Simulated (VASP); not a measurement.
# LuBi2BrO4 (P4/mmm) in VASP: single point with PBEsol

Aim: the single point of LuBi2BrO4 with PBEsol.

Program: VASP 6.6.1. These are calculated values, not measurements. Logs are shortened: lines on timing, memory, paths and dates and some standing lists are left out, and cuts for length are marked.

### 1 The cell of the first run

It takes space group P4/mmm (No. 123, tetragonal). Conventional cell: a = 3.841 Å, b = 3.841 Å, c = 9.120 Å, α = 90.00°, β = 90.00°, γ = 90.00°. Lu (site symmetry 4/mmm) has 8 O at 2.34 Å within 3.1 Å. Bi (site symmetry 4mm) has 4 O at 2.23 Å within 3.0 Å. Br (site symmetry 4/mmm) has 8 Bi at 3.43 Å and 8 O at 3.76 Å and 4 Br at 3.84 Å and 2 Lu at 4.56 Å within 4.6 Å. O (site symmetry 2mm) has 2 Bi at 2.23 Å and 2 Lu at 2.34 Å and 5 O at 2.66 to 2.72 Å within 3.0 Å.

### 2 Single point, PBEsol

INCAR reads:

```
SYSTEM = LuBi2BrO4
ALGO     = Normal         ! electronic algorithm
EDIFF    = 1E-6           ! SCF threshold, eV
ENCUT    = 520            ! plane-wave cutoff, eV
GGA      = PS             ! functional
ISIF     = 2              ! what is computed and relaxed
ISMEAR   = 0              ! smearing method
LASPH    = .True.         ! aspherical terms in the spheres
LCHARG   = .False.        ! write CHGCAR
LREAL    = .False.        ! projectors in reciprocal space
LWAVE    = .False.        ! write WAVECAR
NBANDS   = 53             ! bands
NELM     = 60             ! most SCF steps
PREC     = Accurate       ! precision mode
SIGMA    = 0.01           ! smearing width, eV
```

KPOINTS reads:

```
k-points
0
Gamma
  6 6 2
  0 0 0
```

POSCAR reads:

```
LuBi2BrO4
1.0
    3.8408000000      0.0000000000      0.0000000000
    0.0000000000      3.8408000000      0.0000000000
    0.0000000000      0.0000000000      9.1200000000
Lu Bi Br O
1 2 1 4
Direct
    0.0000000000      0.0000000000      0.0000000000
    0.5000000000      0.5000000000      0.7293000000
    0.5000000000      0.5000000000      0.2707000000
    0.0000000000      0.0000000000      0.5000000000
    0.5000000000      0.0000000000      0.8540000000
    0.0000000000      0.5000000000      0.8540000000
    0.5000000000      0.0000000000      0.1460000000
    0.0000000000      0.5000000000      0.1460000000
```

Potentials or basis: VASP PAW PBE potentials, release 64 (Lu, Bi_d, Br, O).

Run with:

```sh
$ cat potpaw_PBE.64/Lu/POTCAR potpaw_PBE.64/Bi_d/POTCAR potpaw_PBE.64/Br/POTCAR potpaw_PBE.64/O/POTCAR > POTCAR
$ mpirun -np 1 vasp_std > vasp.out
```

OUTCAR:

```text
SYSTEM = LuBi2BrO4
   EDIFF = 1E-6
   ENCUT = 520
   GGA = PS
   ISIF = 2
   ISMEAR = 0
   LASPH = .True.
   LREAL = .False.
   NELM = 60
   PREC = Accurate

 ion  position               nearest neighbor table
   1  0.000  0.000  0.000-   5 2.34   6 2.34   7 2.34   8 2.34   6 2.34   8 2.34   5 2.34   7 2.34
                             2 3.67   3 3.67   2 3.67   3 3.67   2 3.67   3 3.67   2 3.67   3 3.67
   2  0.500  0.500  0.729-   5 2.23   6 2.23   5 2.23   6 2.23   1 3.67   1 3.67   1 3.67   1 3.67

   3  0.500  0.500  0.271-   7 2.23   8 2.23   7 2.23   8 2.23   1 3.67   1 3.67   1 3.67   1 3.67

   4  0.000  0.000  0.500-
   5  0.500  0.000  0.854-   2 2.23   2 2.23   1 2.34   1 2.34
   6  0.000  0.500  0.854-   2 2.23   2 2.23   1 2.34   1 2.34
   7  0.500  0.000  0.146-   3 2.23   3 2.23   1 2.34   1 2.34
   8  0.000  0.500  0.146-   3 2.23   3 2.23   1 2.34   1 2.34

  LATTYP: Found a simple tetragonal cell.
 ALAT       =     3.8408000000
 C/A-ratio  =     2.3745053114

  Lattice vectors:

 A1 = (   3.8408000000,   0.0000000000,   0.0000000000)
 A2 = (   0.0000000000,   3.8408000000,   0.0000000000)
 A3 = (   0.0000000000,   0.0000000000,   9.1200000000)

Analysis of symmetry for initial positions (statically):
=====================================================================
 Subroutine PRICEL returns:
 Original cell was already a primitive cell.

 Routine SETGRP: Setting up the symmetry group for a
 simple tetragonal supercell.

 Subroutine GETGRP returns: Found 16 space group operations
 (whereof 16 operations were pure point group operations)
 out of a pool of 16 trial point group operations.

The static configuration has the point symmetry D_4h.

Analysis of symmetry for dynamics (positions and initial velocities):
=====================================================================
 Subroutine PRICEL returns:
 Original cell was already a primitive cell.

 Routine SETGRP: Setting up the symmetry group for a
 simple tetragonal supercell.

 Subroutine GETGRP returns: Found 16 space group operations
 (whereof 16 operations were pure point group operations)
 out of a pool of 16 trial point group operations.

The dynamic configuration has the point symmetry D_4h.

 Subroutine INISYM returns: Found 16 space group operations
 (whereof 16 operations are pure point group operations),
 and found     1 'primitive' translations

----------------------------------------------------------------------------------------

                                     Primitive cell

  volume of cell :     134.5359

  direct lattice vectors                    reciprocal lattice vectors
     3.840800000  0.000000000  0.000000000     0.260362424  0.000000000  0.000000000
     0.000000000  3.840800000  0.000000000     0.000000000  0.260362424  0.000000000
     0.000000000  0.000000000  9.120000000     0.000000000  0.000000000  0.109649123

  length of vectors
     3.840800000  3.840800000  9.120000000     0.260362424  0.260362424  0.109649123

  position of ions in fractional coordinates (direct lattice)
     0.000000000  0.000000000  0.000000000
     0.500000000  0.500000000  0.729300000
     0.500000000  0.500000000  0.270700000
     0.000000000  0.000000000  0.500000000
     0.500000000  0.000000000  0.854000000
     0.000000000  0.500000000  0.854000000
     0.500000000  0.000000000  0.146000000
     0.000000000  0.500000000  0.146000000

  ion indices of the primitive-cell ions
   primitive index   ion index
                 1           1
                 2           2
                 3           3
                 4           4
                 5           5
                 6           6
                 7           7
                 8           8

----------------------------------------------------------------------------------------

 KPOINTS: k-points

Automatic generation of k-mesh.
 Grid dimensions read from file:
 generate k-points for:    6    6    2

 Generating k-lattice:

  Cartesian coordinates                     Fractional coordinates (reciprocal lattice)
     0.043393737  0.000000000  0.000000000     0.166666667  0.000000000  0.000000000
     0.000000000  0.043393737  0.000000000     0.000000000  0.166666667  0.000000000
     0.000000000  0.000000000  0.054824561     0.000000000  0.000000000  0.500000000

  Length of vectors
     0.043393737  0.043393737  0.054824561

  Shift w.r.t. Gamma in fractional coordinates (k-lattice)
     0.000000000  0.000000000  0.000000000

 Subroutine IBZKPT returns following result:
 ===========================================

 Found     20 irreducible k-points:

 Following reciprocal coordinates:
            Coordinates               Weight
  0.000000  0.000000  0.000000      1.000000
  0.166667  0.000000  0.000000      4.000000
  0.333333  0.000000  0.000000      4.000000
  0.500000  0.000000  0.000000      2.000000
  0.166667  0.166667  0.000000      4.000000
  0.333333  0.166667  0.000000      8.000000
[... 12 lines left out ...]
  0.500000  0.333333  0.500000      4.000000
  0.500000  0.500000  0.500000      1.000000
   k-points           NKPTS =     20   k-points in BZ     NKDIM =     20   number of bands    NBANDS=     53
   number of dos      NEDOS =    301   number of ions     NIONS =      8
   total plane-waves  NPLWV =  63000
   dimension x,y,z NGX =    30 NGY =   30 NGZ =   70
   dimension x,y,z NGXF=    60 NGYF=   60 NGZF=  140
   ions per type =               1   2   1   4
   NGX,Y,Z   is equivalent  to a cutoff of  12.99, 12.99, 12.76 a.u.
   NGXF,Y,Z  is equivalent  to a cutoff of  25.97, 25.97, 25.52 a.u.
 SYSTEM =  LuBi2BrO4
   PREC   = accura    normal or accurate (medium, high low for compatibility)
   ISTART =      0    job   : 0-new  1-cont  2-samecut
   ICHARG =      2    charge: 1-file 2-atom 10-const
   ISPIN  =      1    spin polarized calculation?
   LNONCOLLINEAR =      F non collinear calculations
   LSORBIT =      F    spin-orbit coupling
   LASPH  =      T    aspherical Exc in radial PAW
   ENCUT  =  520.0 eV  38.22 Ry    6.18 a.u.   7.14  7.14 16.96*2*pi/ulx,y,z
   NELM   =     60;   NELMIN=  2; NELMDL= -5     # of ELM steps
   EDIFF  = 0.1E-05   stopping-criterion for ELM
   LREAL  =      F    real-space projection
   EDIFFG = 0.1E-04   stopping-criterion for IOM
   NSW    =      0    number of steps for IOM
   IBRION =     -1    ionic relax: 0-MD 1-quasi-New 2-CG
   NFREE  =      0    steps in history (QN), initial steepest desc. (CG)
   ISIF   =      2    stress and relaxation
   ISYM   =      2    0-nonsym 1-usesym 2-fastsym
   POTIM  = 0.5000    time-step for ionic-motion
   TEBEG  =    0.0;   TEEND  =   0.0 temperature during run
   PSTRESS=    0.0 pullay stress
   NELECT =      86.0000    total number of electrons
   NUPDOWN=      -1.0000    fix difference up-down
   EMIN   =  10.00;   EMAX   =-10.00  energy-range for DOS
   EFERMI =   0.00;   METHOD = LEGACY
   ISMEAR =     0;   SIGMA  =   0.01  broadening in eV -4-tet -1-fermi 0-gaus
   EFERMI_NEDOS =   21; number of points for ismear=-14 and -15
   IALGO  =     38    algorithm
   IMIX   =      4    mixing-type and parameters
     AMIX     =   0.40;   BMIX     =  1.00
     AMIX_MAG =   1.60;   BMIX_MAG =  1.00
  volume/ion in A,a.u.               =      16.82       113.49
  Fermi-wavevector in a.u.,A,eV,Ry     =   1.410246  2.664979 27.059186  1.988794
  Thomas-Fermi vector in A             =   2.532219
   LORBIT       =      0    0 simple, 1 ext, 2 COOP (PROOUT), +10 PAW based schemes
   GGA     = PS    functional components
   LHFCALC =     F    Hartree Fock is set to
   AEXX    =    0.0000 exact exchange contribution
   IVDW    =     0    specifies the selected vdW correction
   LEPSILON=     F    determine dielectric tensor
   LRPA    =     F    only Hartree local field effects (RPA)
 non-spin polarized calculation
 Gauss-broadening in eV      SIGMA  =   0.01
  energy-cutoff  :      520.00
  volume of cell :      134.54
 maximum number of plane-waves:      3664
 NGX is ok and might be reduce to    30
   NGX = 15   NGY = 15   NGZ = 33

 number of electron      86.0000018 magnetization

 Free energy of the ion-electron system (eV)
  ---------------------------------------------------
  ext. energy  EPLUGINS =         0.00000000
  ---------------------------------------------------
  free energy    TOTEN  =       -52.35810162 eV

  energy without entropy =      -52.35810162  energy(sigma->0) =      -52.35810162

 E-fermi :   4.5829     XC(G=0): -10.8606

 val. band max:        4.4167722988   @ k =   0.5000   0.5000   0.0000
 cond. band min:       5.6185201618   @ k =   0.0000   0.0000   0.0000
 fundamental gap:      1.2017478630
 Fermi energy:         4.5829273568

 k-point     1 :       0.0000    0.0000    0.0000
  band No.  band energies     occupation
      1     -49.2761      2.00000
      2     -20.1938      2.00000
      3     -20.0102      2.00000
      4     -20.0102      2.00000
      5     -17.8150      2.00000
      6     -17.8097      2.00000
[... 45 lines left out ...]
     52      10.9173      0.00000
     53      11.7072      0.00000

 k-point     2 :       0.1667    0.0000    0.0000
  band No.  band energies     occupation
      1     -49.2754      2.00000
      2     -20.1744      2.00000
      3     -20.0813      2.00000
      4     -20.0075      2.00000
      5     -17.7942      2.00000
      6     -17.7923      2.00000
[... 45 lines left out ...]
     52      11.6165      0.00000
     53      12.3130      0.00000
[... 950 lines left out ...]
     52      12.4636      0.00000
     53      13.0153      0.00000

 k-point    20 :       0.5000    0.5000    0.5000
  band No.  band energies     occupation
      1     -49.2700      2.00000
      2     -20.2687      2.00000
      3     -20.2687      2.00000
      4     -20.0338      2.00000
      5     -17.7475      2.00000
      6     -17.7475      2.00000
[... 45 lines left out ...]
     52      11.8414      0.00000
     53      12.9762      0.00000

------------------------ aborting loop because EDIFF is reached ----------------------------------------

  FORCE on cell =-STRESS in cart. coord.  units (eV):
  Direction    XX          YY          ZZ          XY          YZ          ZX
  --------------------------------------------------------------------------------------
  -------------------------------------------------------------------------------------
  Total       -0.3561633     -0.3561633     -0.3464246      0.0000000      0.0000000      0.0000000
  in kB       -4.2415205     -4.2415205     -4.1255430      0.0000000      0.0000000      0.0000000
  external PRESSURE =      -4.2028613 kB  Pullay stress =       0.0000000 kB

 VOLUME and BASIS-vectors are now :
 -----------------------------------------------------------------------------
  energy-cutoff  :      520.00
  volume of cell :      134.54
      direct lattice vectors                 reciprocal lattice vectors
     3.840800000  0.000000000  0.000000000     0.260362424  0.000000000  0.000000000
     0.000000000  3.840800000  0.000000000     0.000000000  0.260362424  0.000000000
     0.000000000  0.000000000  9.120000000     0.000000000  0.000000000  0.109649123

 POSITION                                       TOTAL-FORCE (eV/Angst)
 -----------------------------------------------------------------------------------
      0.00000      0.00000      0.00000         0.000000      0.000000     -0.000000
      1.92040      1.92040      6.65122        -0.000000     -0.000000      0.138616
      1.92040      1.92040      2.46878         0.000000     -0.000000     -0.138616
      0.00000      0.00000      4.56000         0.000000      0.000000     -0.000000
      1.92040      0.00000      7.78848         0.000000      0.000000     -0.128147
      0.00000      1.92040      7.78848         0.000000      0.000000     -0.128147
      1.92040      0.00000      1.33152         0.000000      0.000000      0.128147
      0.00000      1.92040      1.33152         0.000000      0.000000      0.128147
 -----------------------------------------------------------------------------------
    total drift:                                0.000000      0.000000     -0.000000

  FREE ENERGIE OF THE ION-ELECTRON SYSTEM (eV)
  ---------------------------------------------------
  free  energy   TOTEN  =       -52.3581016248 eV

  energy  without entropy=      -52.3581016248  energy(sigma->0) =      -52.35810162
```

It took 4.1 min on 1 thread of Intel Xeon 8259CL, shared host; peak memory 0.33 GiB.

Results:

* Free energy: -52.3581 eV
* Pressure: -0.4 GPa
* Largest force: 0.139 eV/Å
* Band gap on the k mesh: 1.20 eV (least direct gap 1.54 eV)

Forces in eV/Å, atoms in the order of the input:
```
Lu   0.000  0.000  0.000
Bi   0.000  0.000  0.139
Bi   0.000  0.000 -0.139
Br   0.000  0.000  0.000
O    0.000  0.000 -0.128
O    0.000  0.000 -0.128
O    0.000  0.000  0.128
O    0.000  0.000  0.128
```

Caveat: the PAW data sets were made with another functional, which shifts forces and pressure a little; spin-orbit coupling is left out, which moves the levels of the heavy elements.
